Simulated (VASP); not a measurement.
# YSi2Ir2 (I4/mmm) in VASP: single point with PBEsol

Aim: the single point of YSi2Ir2 with PBEsol.

All numbers are computed with VASP 6.6.1; they aren't measurements. Logs are shortened: lines on timing, memory, paths and dates and some standing lists are left out, and cuts for length are marked.

**1. The cell of the first run**

Symmetry: I4/mmm, No. 139, tetragonal system. The conventional cell has a = 4.038 Å, b = 4.038 Å, c = 9.903 Å, α = 90.00°, β = 90.00°, γ = 90.00°. Within 4.1 Å of Y (site symmetry 4/mmm) lie 10 Si at 3.10 to 3.75 Å and 8 Ir at 3.19 Å and 4 Y at 4.04 Å. Si (site symmetry 4mm) has 4 Ir at 2.39 Å and 1 Si at 2.40 Å and 4 Y at 3.10 Å within 3.2 Å. Ir (site symmetry -4m2) has 4 Si at 2.39 Å and 4 Ir at 2.86 Å and 4 Y at 3.19 Å within 3.2 Å.

**2. Single point, PBEsol**

Contents of INCAR:

```
PREC = Accurate
ENCUT = 520
EDIFF = 1E-7
ISMEAR = 0
SIGMA = 0.1
LREAL = F
LASPH = T
NELM = 100
ALGO = Fast
ISIF = 2
LWAVE = F
LCHARG = F
GGA = PS
NBANDS = 26
```

Contents of KPOINTS:

```
regular mesh
0
Gamma
  14 14 14
```

Contents of POSCAR:

```
YSi2Ir2
1.0
   -2.0191448771      2.0191448771      4.9514410040
    2.0191448771     -2.0191448771      4.9514410040
    2.0191448771      2.0191448771     -4.9514410040
Y Si Ir
1 2 2
Direct
    0.0000000000      0.0000000000      0.0000000000
    0.3787277667      0.3787277667      0.0000000000
    0.6212722333      0.6212722333      0.0000000000
    0.7500000000      0.2500000000      0.5000000000
    0.2500000000      0.7500000000      0.5000000000
```

Potentials or basis: VASP PAW PBE potentials, release 64 (Y_sv, Si, Ir).

The run is started by

```sh
$ cat potpaw_PBE.64/Y_sv/POTCAR potpaw_PBE.64/Si/POTCAR potpaw_PBE.64/Ir/POTCAR > POTCAR
$ mpirun -np 1 vasp_std > vasp.out
```

OUTCAR:

```text
PREC = Accurate
   ENCUT = 520
   EDIFF = 1E-7
   ISMEAR = 0
   LREAL = F
   LASPH = T
   NELM = 100
   ISIF = 2
   GGA = PS

 ion  position               nearest neighbor table
   1  0.000  0.000  0.000-   3 3.10   3 3.10   3 3.10   2 3.10   3 3.10   2 3.10   2 3.10   2 3.10
                             5 3.19   4 3.19   5 3.19   4 3.19   4 3.19   4 3.19   5 3.19   5 3.19
   2  0.379  0.379  0.000-   4 2.39   5 2.39   5 2.39   4 2.39   3 2.40   1 3.10   1 3.10   1 3.10
                             1 3.10   1 3.75
   3  0.621  0.621  0.000-   5 2.39   4 2.39   4 2.39   5 2.39   2 2.40   1 3.10   1 3.10   1 3.10
                             1 3.10   1 3.75
   4  0.750  0.250  0.500-   2 2.39   3 2.39   2 2.39   3 2.39   5 2.86   5 2.86   5 2.86   5 2.86
                             1 3.19   1 3.19   1 3.19   1 3.19
   5  0.250  0.750  0.500-   2 2.39   3 2.39   2 2.39   3 2.39   4 2.86   4 2.86   4 2.86   4 2.86
                             1 3.19   1 3.19   1 3.19   1 3.19

  LATTYP: Found a body centered tetragonal cell.
 ALAT       =     4.0382897542
 C/A-ratio  =     2.4522465229

  Lattice vectors:

 A1 = (  -2.0191448771,   2.0191448771,   4.9514410040)
 A2 = (   2.0191448771,  -2.0191448771,   4.9514410040)
 A3 = (   2.0191448771,   2.0191448771,  -4.9514410040)

Analysis of symmetry for initial positions (statically):
=====================================================================
 Subroutine PRICEL returns:
 Original cell was already a primitive cell.

 Routine SETGRP: Setting up the symmetry group for a
 body centered tetragonal supercell.

 Subroutine GETGRP returns: Found 16 space group operations
 (whereof 16 operations were pure point group operations)
 out of a pool of 16 trial point group operations.

The static configuration has the point symmetry D_4h.

Analysis of symmetry for dynamics (positions and initial velocities):
=====================================================================
 Subroutine PRICEL returns:
 Original cell was already a primitive cell.

 Routine SETGRP: Setting up the symmetry group for a
 body centered tetragonal supercell.

 Subroutine GETGRP returns: Found 16 space group operations
 (whereof 16 operations were pure point group operations)
 out of a pool of 16 trial point group operations.

The dynamic configuration has the point symmetry D_4h.

 Subroutine INISYM returns: Found 16 space group operations
 (whereof 16 operations are pure point group operations),
 and found     1 'primitive' translations

----------------------------------------------------------------------------------------

                                     Primitive cell

  volume of cell :      80.7470

  direct lattice vectors                    reciprocal lattice vectors
    -2.019144877  2.019144877  4.951441004     0.000000000  0.247629581  0.100980704
     2.019144877 -2.019144877  4.951441004     0.247629581  0.000000000  0.100980704
     2.019144877  2.019144877 -4.951441004     0.247629581  0.247629581  0.000000000

  length of vectors
     5.715825407  5.715825407  5.715825407     0.267427583  0.267427583  0.350201112

  position of ions in fractional coordinates (direct lattice)
     0.000000000  0.000000000  0.000000000
     0.378727767  0.378727767  0.000000000
     0.621272233  0.621272233  0.000000000
     0.750000000  0.250000000  0.500000000
     0.250000000  0.750000000  0.500000000

  ion indices of the primitive-cell ions
   primitive index   ion index
                 1           1
                 2           2
                 3           3
                 4           4
                 5           5

----------------------------------------------------------------------------------------

 KPOINTS: regular mesh

Automatic generation of k-mesh.
 Grid dimensions read from file:
 generate k-points for:   14   14   14

 Generating k-lattice:

  Cartesian coordinates                     Fractional coordinates (reciprocal lattice)
     0.000000000  0.017687827  0.007212907     0.071428571  0.000000000  0.000000000
     0.017687827  0.000000000  0.007212907     0.000000000  0.071428571  0.000000000
     0.017687827  0.017687827  0.000000000     0.000000000  0.000000000  0.071428571

  Length of vectors
     0.019101970  0.019101970  0.025014365

  Shift w.r.t. Gamma in fractional coordinates (k-lattice)
     0.000000000  0.000000000  0.000000000

 Subroutine IBZKPT returns following result:
 ===========================================

 Found    244 irreducible k-points:

 Following reciprocal coordinates:
            Coordinates               Weight
  0.000000  0.000000  0.000000      1.000000
  0.071429 -0.000000  0.000000      8.000000
  0.142857 -0.000000  0.000000      8.000000
  0.214286 -0.000000  0.000000      8.000000
  0.285714  0.000000  0.000000      8.000000
  0.357143 -0.000000  0.000000      8.000000
[... 16 lines left out ...]
  0.214286  0.142857  0.000000     16.000000
  0.285714  0.142857  0.000000     16.000000
 [... further k-points ...]
   k-points           NKPTS =    244   k-points in BZ     NKDIM =    244   number of bands    NBANDS=     26
   number of dos      NEDOS =    301   number of ions     NIONS =      5
   total plane-waves  NPLWV = 110592
   dimension x,y,z NGX =    48 NGY =   48 NGZ =   48
   dimension x,y,z NGXF=    96 NGYF=   96 NGZF=   96
   ions per type =               1   2   2
   NGX,Y,Z   is equivalent  to a cutoff of  13.96, 13.96, 13.96 a.u.
   NGXF,Y,Z  is equivalent  to a cutoff of  27.92, 27.92, 27.92 a.u.
 SYSTEM =  unknown system
   PREC   = accura    normal or accurate (medium, high low for compatibility)
   ISTART =      0    job   : 0-new  1-cont  2-samecut
   ICHARG =      2    charge: 1-file 2-atom 10-const
   ISPIN  =      1    spin polarized calculation?
   LNONCOLLINEAR =      F non collinear calculations
   LSORBIT =      F    spin-orbit coupling
   LASPH  =      T    aspherical Exc in radial PAW
   ENCUT  =  520.0 eV  38.22 Ry    6.18 a.u.  10.63 10.63 10.63*2*pi/ulx,y,z
   NELM   =    100;   NELMIN=  2; NELMDL= -5     # of ELM steps
   EDIFF  = 0.1E-06   stopping-criterion for ELM
   LREAL  =      F    real-space projection
   EDIFFG = 0.1E-05   stopping-criterion for IOM
   NSW    =      0    number of steps for IOM
   IBRION =     -1    ionic relax: 0-MD 1-quasi-New 2-CG
   NFREE  =      0    steps in history (QN), initial steepest desc. (CG)
   ISIF   =      2    stress and relaxation
   ISYM   =      2    0-nonsym 1-usesym 2-fastsym
   POTIM  = 0.5000    time-step for ionic-motion
   TEBEG  =    0.0;   TEEND  =   0.0 temperature during run
   PSTRESS=    0.0 pullay stress
   NELECT =      37.0000    total number of electrons
   NUPDOWN=      -1.0000    fix difference up-down
   EMIN   =  10.00;   EMAX   =-10.00  energy-range for DOS
   EFERMI =   0.00;   METHOD = LEGACY
   ISMEAR =     0;   SIGMA  =   0.10  broadening in eV -4-tet -1-fermi 0-gaus
   EFERMI_NEDOS =   21; number of points for ismear=-14 and -15
   IALGO  =     68    algorithm
   IMIX   =      4    mixing-type and parameters
     AMIX     =   0.40;   BMIX     =  1.00
     AMIX_MAG =   1.60;   BMIX_MAG =  1.00
  volume/ion in A,a.u.               =      16.15       108.98
  Fermi-wavevector in a.u.,A,eV,Ry     =   1.262118  2.385057 21.673282  1.592941
  Thomas-Fermi vector in A             =   2.395542
   LORBIT       =      0    0 simple, 1 ext, 2 COOP (PROOUT), +10 PAW based schemes
   GGA     = PS    functional components
   LHFCALC =     F    Hartree Fock is set to
   AEXX    =    0.0000 exact exchange contribution
   IVDW    =     0    specifies the selected vdW correction
   LEPSILON=     F    determine dielectric tensor
   LRPA    =     F    only Hartree local field effects (RPA)
 non-spin polarized calculation
 RMM-DIIS sequential band-by-band and
 Gauss-broadening in eV      SIGMA  =   0.10
  energy-cutoff  :      520.00
  volume of cell :       80.75
 maximum number of plane-waves:      2206
 NGX is ok and might be reduce to    48
   NGX = 21   NGY = 21   NGZ = 21

 number of electron      36.9999999 magnetization

 Free energy of the ion-electron system (eV)
  ---------------------------------------------------
  ext. energy  EPLUGINS =         0.00000000
  ---------------------------------------------------
  free energy    TOTEN  =       -43.62926311 eV

  energy without entropy =      -43.61851613  energy(sigma->0) =      -43.62388962

 E-fermi :   8.3953     XC(G=0): -12.0776

 val. band max:        8.3915703442   @ k =  -0.0714   0.3571   0.0714
 cond. band min:       8.3989858374   @ k =  -0.4286   0.4286   0.2857
 fundamental gap:      0.0074154932
 Fermi energy:         8.3952982380

 k-point     1 :       0.0000    0.0000    0.0000
  band No.  band energies     occupation
      1     -33.9670      2.00000
      2     -14.0293      2.00000
      3     -14.0098      2.00000
      4     -14.0098      2.00000
      5      -3.5425      2.00000
      6      -0.2720      2.00000
[... 18 lines left out ...]
     25      12.6140      0.00000
     26      12.9787      0.00000

 k-point     2 :       0.0714   -0.0000    0.0000
  band No.  band energies     occupation
      1     -33.9667      2.00000
      2     -14.0291      2.00000
      3     -14.0166      2.00000
      4     -14.0090      2.00000
      5      -3.4802      2.00000
      6      -0.2695      2.00000
[... 18 lines left out ...]
     25      12.8572      0.00000
     26      12.9255      0.00000

 k-point     3 :       0.1429   -0.0000    0.0000
  band No.  band energies     occupation
      1     -33.9659      2.00000
      2     -14.0357      2.00000
      3     -14.0283      2.00000
      4     -14.0068      2.00000
      5      -3.2976      2.00000
      6      -0.2649      2.00000
[... 572 lines left out ...]
 k-point    23 :       0.2143    0.1429    0.0000
  band No.  band energies     occupation
      1     -33.9636      2.00000
      2     -14.0589      2.00000
      3     -14.0293      2.00000
      4     -14.0263      2.00000
      5      -2.7199      2.00000
      6      -0.4010      2.00000
[... 18 lines left out ...]
     25      13.0644      0.00000
     26      13.5273      0.00000

 k-point    24 :       0.2857    0.1429    0.0000
  band No.  band energies     occupation
      1     -33.9624      2.00000
      2     -14.0876      2.00000
      3     -14.0273      2.00000
      4     -14.0230      2.00000
      5      -2.3645      2.00000
      6      -0.4419      2.00000
[... 18 lines left out ...]
     25      13.0533      0.00000
     26      13.5653      0.00000

 [... further k-points ...]

------------------------ aborting loop because EDIFF is reached ----------------------------------------

  FORCE on cell =-STRESS in cart. coord.  units (eV):
  Direction    XX          YY          ZZ          XY          YZ          ZX
  --------------------------------------------------------------------------------------
  -------------------------------------------------------------------------------------
  Total        0.2771901      0.2771901      0.1358844      0.0000000      0.0000000      0.0000000
  in kB        5.4999883      5.4999883      2.6962099      0.0000000      0.0000000      0.0000000
  external PRESSURE =       4.5653955 kB  Pullay stress =       0.0000000 kB

 VOLUME and BASIS-vectors are now :
 -----------------------------------------------------------------------------
  energy-cutoff  :      520.00
  volume of cell :       80.75
      direct lattice vectors                 reciprocal lattice vectors
    -2.019144877  2.019144877  4.951441004     0.000000000  0.247629581  0.100980704
     2.019144877 -2.019144877  4.951441004     0.247629581  0.000000000  0.100980704
     2.019144877  2.019144877 -4.951441004     0.247629581  0.247629581  0.000000000

 POSITION                                       TOTAL-FORCE (eV/Angst)
 -----------------------------------------------------------------------------------
      0.00000      0.00000      0.00000        -0.000000     -0.000000     -0.000000
      0.00000      0.00000      3.75050         0.000000      0.000000      0.063010
      0.00000      0.00000      6.15239        -0.000000     -0.000000     -0.063010
      0.00000      2.01914      2.47572        -0.000000     -0.000000     -0.000000
      2.01914      0.00000      2.47572        -0.000000     -0.000000     -0.000000
 -----------------------------------------------------------------------------------
    total drift:                                0.000000     -0.000000      0.000000

  FREE ENERGIE OF THE ION-ELECTRON SYSTEM (eV)
  ---------------------------------------------------
  free  energy   TOTEN  =       -43.6292631099 eV

  energy  without entropy=      -43.6185161305  energy(sigma->0) =      -43.62388962
```

Run time: 37 min. Hardware: 1 thread of Intel Xeon Platinum 8259CL at 2.50GHz (Skylake/Cascade Lake), shared host; peak memory 0.77 GiB.

What came out:

```
Free energy            : -43.6293 eV
Pressure               : 0.5 GPa
Largest force          : 0.063 eV/Å
Band gap on the k mesh : zero (an odd number of electrons rules out a gap without spin polarisation)
```

Forces in eV/Å, atoms in the order of the input:
```
Y    0.000  0.000  0.000
Si   0.000  0.000  0.063
Si   0.000  0.000 -0.063
Ir   0.000  0.000  0.000
Ir   0.000  0.000  0.000
```

Stress tensor (GPa, compression positive):
```
0.55 0.00 0.00
0.00 0.55 0.00
0.00 0.00 0.27
```

Caveat: the PAW data sets were made with another functional, which shifts forces and pressure a little; spin-orbit coupling is left out, which moves the levels of the heavy elements.
